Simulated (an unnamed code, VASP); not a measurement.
## Cross-check of BeTe between VASP and the unnamed code

Aim: how closely do two programs agree when they are given the same cell, functional and k mesh?

Calculated with the unnamed code; plane waves, with VASP 6.6.1 beside it; single point at PBEsol.

The database entry behind the starting cell differs from later determinations by our own check (an axis about 1.5 % short against later determinations), so it need not match the best structure at ambient conditions.

## Step 1: Set-up

The structure is cubic, space group F-43m (No. 216). Conventional cell: a = 5.540 Å, b = 5.540 Å, c = 5.540 Å, α = 90.00°, β = 90.00°, γ = 90.00°. Te has 4 Be at 2.40 Å nearest. Nearest to Be lie 4 Te at 2.40 Å. Farther neighbours and most contacts between anions are not listed.

## Step 2: unnamed code: single point, PBEsol

The unnamed code runs on its default PAW (the set named soft_2) files.

With cell and atoms fixed, the geometry can't cause a difference; cores, projectors, grids and the points listed under the comparison can.

Contents of input.yaml:

```yaml
crystal:
  lattice:
    - [0.0, 2.77, 2.77]
    - [2.77, 0.0, 2.77]
    - [2.77, 2.77, 0.0]
  atoms:
    - { symbol: Te, position: [0.75, 0.75, 0.75] }
    - { symbol: Be, position: [0.0, 0.0, 0.0] }
hamiltonian:
  xc: pbesol
  pseudopotentials: { kind: paw }
kpoints:
  mp_grid: { grid: [6, 6, 6] }
scf:
  occupations: { method: gaussian, width: 0.05 }
  n_extra_bands: 4
output:
  forces: true
  stress: true
  eigenvalues: true
  write_density: true
  write_potential: true
  elf: true
  volumetric_format: npy
```

Launch:

```console
> dft run input.yaml --threads 2 --pin off --max-ram 4608MiB --backend cpu --events-out ev --progress --plain --runs-dir out
```

Numbers of over 12 decimals in the logs are rounded to 6 here.

The log of the run:

```text
scf.n_extra_bands = 4 over 9 filled bands (N_el = 18.0): the run solves 13 bands
Engine: dft, aarch64-unknown-linux-gnu
Pseudopotentials: kind: paw
Pseudopotential: Te, paw, valence charge 16, recommended cutoff 420 eV (normal), Te.paw
Pseudopotential: Be, paw, valence charge 2, recommended cutoff 420 eV (normal), Be.paw
Functional definition: PBEsol
  exchange = pbesol_x
  correlation = pbesol_c
Crystal: 2 atoms, lattice volume = 42.508 Å³
Basis set: ecut = 420 eV, 869 PW (Γ), exchange–correlation on 54×54×54 points (8 copies of the dense FFT grid, shifted against one another)
Bands: 13, of which v1, the nominal top of the filled ones, is band 9 counted from 1 (8 counted from 0)
Symmetry: 24 space group operations
Space group: F-43m (ITA 216), of the structure as read, at distance tolerance 3.5e-5 Å
k-points: 16 of 216 (time reversal used)
Non-local potential: Te, projectors of the file, l = 0: 2, l = 1: 2, l = 2: 2, l = 3: 2
Non-local potential: Be, projectors of the file, l = 0: 2, l = 1: 2, l = 2: 1
PAW form: soft (Blöchl's): semilocal exchange-correlation on the pseudo side does not see the compensation charge
PAW frozen core: Te, regenerated for the run's functional, and the local potential with it (the file was generated under x = pbe(κ = 0.804, μ = 0.219515), c = pbe(β = 0.066725))
PAW frozen core: Be, regenerated for the run's functional, and the local potential with it (the file was generated under x = pbe(κ = 0.804, μ = 0.219515), c = pbe(β = 0.066725))
PAW one-centre angular grid: Te, 590 points (default); XC on 64 Gauss nodes
PAW one-centre angular grid: Be, 110 points (default); XC on 64 Gauss nodes
Initial density: superposition of atomic densities (neutral atoms: chi_scale 0, normalization atom), corrected by the library's trained network
Initial wavefunctions: pseudopotential atomic-orbital guess
Functional: x = pbesol(κ = 0.804, μ = 0.123457), c = pbesol(β = 0.046)
SCF iter   1: F=—  HF=-6992.549892 eV  |F-HF|=—  |Δ(HF+E_count)|=         —  Δρ=2.51e-3  dr2=3.70e-3  ethr=1.77e-3  ⟨swp⟩=6.3  Hψ=1299  notcnv=0
preconditioner: auto → none  [insulator: Δε(μ)=1.751 eV  Ē_g=10.544 eV  σ=0.050 eV  W_gap=1.00  n_scr=14 (ndim 8)  ℏωp=16.1 eV  f_vac=0.007  D(μ)=0.00/eV (n_scr^D=0)  ε∞_Penn≈3.3]
SCF iter   2: F=—  HF=-6992.548459 eV  |F-HF|=—  |Δ(HF+E_count)|=   1.43e-3  Δρ=9.41e-4  dr2=3.09e-4  ethr=2.06e-5  ⟨swp⟩=2.6  Hψ=474  notcnv=0
SCF iter   3: F=—  HF=-6992.548334 eV  |F-HF|=—  |Δ(HF+E_count)|=   1.25e-4  Δρ=3.33e-4  dr2=2.92e-5  ethr=1.72e-6  ⟨swp⟩=2.0  Hψ=352  notcnv=0
SCF iter   4: F=—  HF=-6992.548365 eV  |F-HF|=—  |Δ(HF+E_count)|=   3.10e-5  Δρ=1.08e-4  dr2=2.90e-6  ethr=1.62e-7  ⟨swp⟩=2.1  Hψ=246  notcnv=0
SCF iter   5: F=—  HF=-6992.548367 eV  |F-HF|=—  |Δ(HF+E_count)|=   2.28e-6  Δρ=1.83e-5  dr2=1.81e-7  ethr=1.61e-8  ⟨swp⟩=2.2  Hψ=347  notcnv=0
SCF iter   6: F=-6992.548367 eV  HF=-6992.548367 eV  |F-HF|=1.18e-8  |Δ(HF+E_count)|=   8.06e-8  Δρ=4.57e-6  dr2=1.13e-8  ethr=5.56e-10  ⟨swp⟩=9.6  Hψ=1433  notcnv=0
SCF 1 converged in 6 iterations: F = -6992.548367 eV  dr2 = 1.13e-8
  greatest PAW one-centre occupation: 0.998 electrons in one spin orbital (limit 2), on the Te atom at site 0 (counted from 0), in its partial waves of l = 2
SCF converged after 6 iterations
Free energy (F): -6992.548367 eV
Harris-Foulkes:  -6992.548367 eV  (|F-HF|=1.18e-8)
Internal energy: -6992.548367 eV  (E = F + TS)
E sigma→0 (E₀):  -6992.548367 eV
Fermi energy:    8.865978 eV
--- Per-component energies (eV) ---
  E_band       = -259.622811
  E_kinetic    = 201.509642
  E_local      = -1329.885207  (includes V_loc(G=0)·N_el)
  E_nonlocal   = -302.571355
  E_hartree    = 839.772476
  E_xc         = -142.965558
  E_vxc        = -125.064055  (∫ρ·V_xc dr)
  E_paw        = -4642.876706  (= ΣΔE_a)
  E_vpaw       = -383.161222  (= ΣTr[D̂ρ^β])
  E_aug_tail   = -0.000213  (compensation charges beyond the density's cutoff)
  E_ewald      = -1615.915793
  E_core_change = 0.384347  (= ΣΔE_core)
  E_smearing   = -0.000000  (= −TS)
  E_closure    = 0.000000  (closes the sum)
  Σ components = -6992.548367   (vs F -6992.548367, Δ=0.00e0)
--- Forces (eV/Å), atoms counted from 1 ---
  atom   1  Te    -0.00000000     0.00000000     0.00000000
  atom   2  Be    -0.00000000     0.00000000    -0.00000000
  max |Σ_I F_I| component: 3.61e-16 eV/Å
--- Stress (GPa, compression-positive) ---
        2.300703       0.000000      -0.000000
        0.000000       2.300703       0.000000
       -0.000000       0.000000       2.300703
  P = ⅓ Tr σ = 2.3007 GPa (23.007 kbar)
--- Band table (eV; the first three rows and the last of 16) ---
  k-point 0: bands = [... 5 lower, -4.6772, 7.9929, 7.9929, 7.9929, 11.5686, 11.5686, 11.5686, 12.0829]
  k-point 1: bands = [... 5 lower, -4.3992, 5.8854, 7.5804, 7.5804, 11.5213, 12.1488, 12.1488, 14.0283]
  k-point 2: bands = [... 5 lower, -3.6953, 3.2757, 7.0028, 7.0028, 11.2694, 12.6033, 12.6033, 15.7322]
  k-point 15: bands = [... 5 lower, -2.6373, 2.9717, 4.3533, 4.6552, 11.6028, 12.2298, 15.4637, 15.8159]
```

The job ended after 1.2 s (2 threads of Arm Neoverse V2, shared host; peak memory 0.29 GiB; 1.8 s of CPU time).

The run ends at a pressure of 2.30 GPa.

## Step 3: VASP: single point, PBEsol

The same cell, functional, mesh and smearing now go to VASP, with its own data sets and cutoff.

Lines of VASP's logs that name or quote its potential files are left out.

Contents of INCAR:

```
SYSTEM = BeTe
PREC = Accurate
ENCUT = 400
EDIFF = 1E-05
NELM = 100
ISMEAR = 0
SIGMA = 0.05
LREAL = .FALSE.
ALGO = Normal
GGA = PS
NBANDS = 10
LORBIT = 11
LWAVE = .FALSE.
LCHARG = .FALSE.
KPAR = 2
```

Contents of POSCAR:

```
BeTe
1.0
    0.0000000000      2.7700000000      2.7700000000
    2.7700000000      0.0000000000      2.7700000000
    2.7700000000      2.7700000000      0.0000000000
Te Be
1 1
Direct
    0.7500000000      0.7500000000      0.7500000000
    0.0000000000      0.0000000000      0.0000000000
```

Contents of KPOINTS:

```
Automatic mesh
0
Gamma
6 6 6
0 0 0
```

Potentials, in the order of the species: Te and Be (PBE family, release 64).

Launch:

```console
> mpirun -np 2 vasp_std
```

The log of the run:

```text
[banner, memory and clock lines left out]
running    2 mpi-ranks, on    1 nodes
 distrk:  each k-point on    1 cores,    2 groups
 distr:  one band on    1 cores,    1 groups

 POSCAR found type information on POSCAR TeBe
 POSCAR found :  2 types and       2 ions
|                                                                             |
|               ----> ADVICE to this user running VASP <----                  |
|                                                                             |
|     You enforced a specific xc type in the INCAR file but a different       |
|     [... a line on the potential file left out ...]
|     I HOPE YOU KNOW WHAT YOU ARE DOING!                                     |
|                                                                             |

 LDA part: xc-table for (Slater+PW92), standard interpolation
 POSCAR, INCAR and KPOINTS ok, starting setup
 FFT: planning ... GRIDC
 FFT: planning ... GRID_SOFT
 FFT: planning ... GRID
 WAVECAR not read
 entering main loop
       N       E                     dE             d eps       ncg     rms          rms(c)
DAV:   1     0.150425157333E+02    0.15043E+02   -0.28795E+03   320   0.529E+02
DAV:   2    -0.748827683378E+01   -0.22531E+02   -0.21390E+02   442   0.848E+01
DAV:   3    -0.836095812250E+01   -0.87268E+00   -0.87174E+00   404   0.193E+01
DAV:   4    -0.836865105920E+01   -0.76929E-02   -0.76926E-02   426   0.205E+00
DAV:   5    -0.836878085286E+01   -0.12979E-03   -0.12979E-03   406   0.227E-01    0.426E+00
DAV:   6    -0.823828929722E+01    0.13049E+00   -0.13580E-01   360   0.157E+00    0.254E+00
DAV:   7    -0.819455775011E+01    0.43732E-01   -0.12008E-01   370   0.159E+00    0.480E-01
DAV:   8    -0.819444815108E+01    0.10960E-03   -0.57529E-03   360   0.464E-01    0.950E-02
DAV:   9    -0.819455660534E+01   -0.10845E-03   -0.20610E-04   370   0.968E-02    0.268E-02
DAV:  10    -0.819457046537E+01   -0.13860E-04   -0.32715E-05   384   0.288E-02    0.127E-02
DAV:  11    -0.819457094156E+01   -0.47619E-06   -0.81347E-07   218   0.635E-03
   1 F= -.81945709E+01 E0= -.81945709E+01  d E =-.180064E-11
```

Parts of OUTCAR (step 3):

```text
ion  position               nearest neighbor table
   1  0.750  0.750  0.750-   2 2.40   2 2.40   2 2.40   2 2.40
   2  0.000  0.000  0.000-   1 2.40   1 2.40   1 2.40   1 2.40

  LATTYP: Found a face centered cubic cell.
 ALAT       =     5.5400000000

 Subroutine GETGRP returns: Found 24 space group operations
 (whereof 24 operations were pure point group operations)

The static configuration has the point symmetry T_d .

 Found     16 irreducible k-points:

   k-points           NKPTS =     16   k-points in BZ     NKDIM =     16   number of bands    NBANDS=     10

   dimension x,y,z NGX =    28 NGY =   28 NGZ =   28
   dimension x,y,z NGXF=    56 NGYF=   56 NGZF=   56

   ENCUT  =  400.0 eV  29.40 Ry    5.42 a.u.   6.39  6.39  6.39*2*pi/ulx,y,z

   NELECT =       8.0000    total number of electrons

 k-points in reciprocal lattice and weights: Automatic mesh
   0.00000000  0.00000000  0.00000000       0.005
   0.16666667  0.00000000  0.00000000       0.037
   0.33333333  0.00000000  0.00000000       0.037
   0.50000000  0.00000000  0.00000000       0.019
   0.16666667  0.16666667  0.00000000       0.028
   0.33333333  0.16666667  0.00000000       0.111
   0.50000000  0.16666667  0.00000000       0.111
  -0.33333333  0.16666667  0.00000000       0.111
  -0.16666667  0.16666667  0.00000000       0.056
[...]
-0.33333333  0.33333333  0.16666667       0.111
  -0.33333333  0.50000000  0.16666667       0.056

 average (electrostatic) potential at core
       1 -88.1307       2 -34.3265

 E-fermi :   5.7919

 k-point     1 :       0.0000    0.0000    0.0000
  band No.  band energies     occupation
      1      -7.0982      2.00000
      2       5.5728      2.00000
      3       5.5728      2.00000
      4       5.5728      2.00000
      5       9.1236      0.00000
      6       9.1236      0.00000
      7       9.1236      0.00000
      8       9.6668      0.00000
      9      13.8360      0.00000
    ...

 k-point     2 :       0.1667    0.0000    0.0000
  band No.  band energies     occupation
      1      -6.8192      2.00000
      2       3.4586      2.00000
      3       5.1576      2.00000
      4       5.1576      2.00000
      5       9.0863      0.00000
      6       9.7039      0.00000
      7       9.7039      0.00000
      8      11.6059      0.00000
      9      14.4360      0.00000
    ...

 k-point     3 :       0.3333    0.0000    0.0000
  band No.  band energies     occupation
      1      -6.1125      2.00000
      2       0.8425      2.00000
      3       4.5776      2.00000
      4       4.5776      2.00000
      5       8.8372      0.00000
      6      10.1534      0.00000
      7      10.1534      0.00000
      8      13.3002      0.00000
      9      15.0501      0.00000
    ...

  Total        0.6879343      0.6879343      0.6879343      0.0000000      0.0000000      0.0000000
  in kB       25.9291485     25.9291485     25.9291485      0.0000000      0.0000000      0.0000000
  external PRESSURE =      25.9291485 kB  Pullay stress =       0.0000000 kB

  energy-cutoff  :      400.00
  volume of cell :       42.51
      direct lattice vectors                 reciprocal lattice vectors
     0.000000000  2.770000000  2.770000000    -0.180505415  0.180505415  0.180505415
     2.770000000  0.000000000  2.770000000     0.180505415 -0.180505415  0.180505415
     2.770000000  2.770000000  0.000000000     0.180505415  0.180505415 -0.180505415

 POSITION                                       TOTAL-FORCE (eV/Angst)
 -----------------------------------------------------------------------------------
      4.15500      4.15500      4.15500         0.000000      0.000000      0.000000
      0.00000      0.00000      0.00000        -0.000000     -0.000000     -0.000000
 -----------------------------------------------------------------------------------
    total drift:                               -0.000000     -0.000000     -0.000000

  FREE ENERGIE OF THE ION-ELECTRON SYSTEM (eV)
  ---------------------------------------------------
  free  energy   TOTEN  =        -8.1945709416 eV

  energy  without entropy=       -8.1945709416  energy(sigma->0) =       -8.19457094

 total charge
# of ion       s       p       d       tot
------------------------------------------
    1        1.332   2.165   0.037   3.534
    2        0.381   0.613   0.000   0.994
--------------------------------------------------
tot          1.713   2.778   0.037   4.528

[... 3 further parts left out ...]
```

The gap is read on the k-mesh alone, so it is an upper bound where the band edges lie off the mesh. The PAW data sets were made with PBE, which is usual practice but a small mismatch for other functionals.

## Step 4: Comparison

Known differences besides the potentials themselves: the data sets hold 18 valence electrons in the unnamed code (default PAW (the set named soft_2) files) and 8 in VASP; the cutoff is 420 eV in the unnamed code and 400 eV in VASP; the unnamed code makes its cores anew for this functional, VASP keeps those of its PBE data sets; VASP leaves aspherical gradient terms in its spheres out (LASPH is not set), the unnamed code keeps them. Total energies have different zeros and are not compared.

Both answers:

```tsv
quantity	unnamed code	VASP	difference
pressure (GPa)	2.30	2.59	-0.29
gap on the k mesh (eV)	1.746	1.725	+0.021
```

A gap on the mesh is an upper bound, since the band edges may lie between its points.

## Step 5: Results

```
difference in gap on the k mesh (single point, PBEsol) : 0.021 eV
```

The difference in gap on the k mesh is 0.021 eV (single point, PBEsol), within the 0.08 eV picked in this series as the mark of a large difference. Such differences can come from data sets, numerical settings and the points named under the comparisons, not from the functional's error against experiment.

[Lines on the potential files, build, host, timing and source positions are cut from VASP's logs without a mark.]

[Logs are printed without paths, hosts, clocks, repeated set-up lines and the standing remarks that a program may print on its own settings, such as how far it seeks lower states.]

[Hosts, paths, dates, database ids (printed as entryN), source tags and the programs' standing remarks are cut or masked in the printed files.]
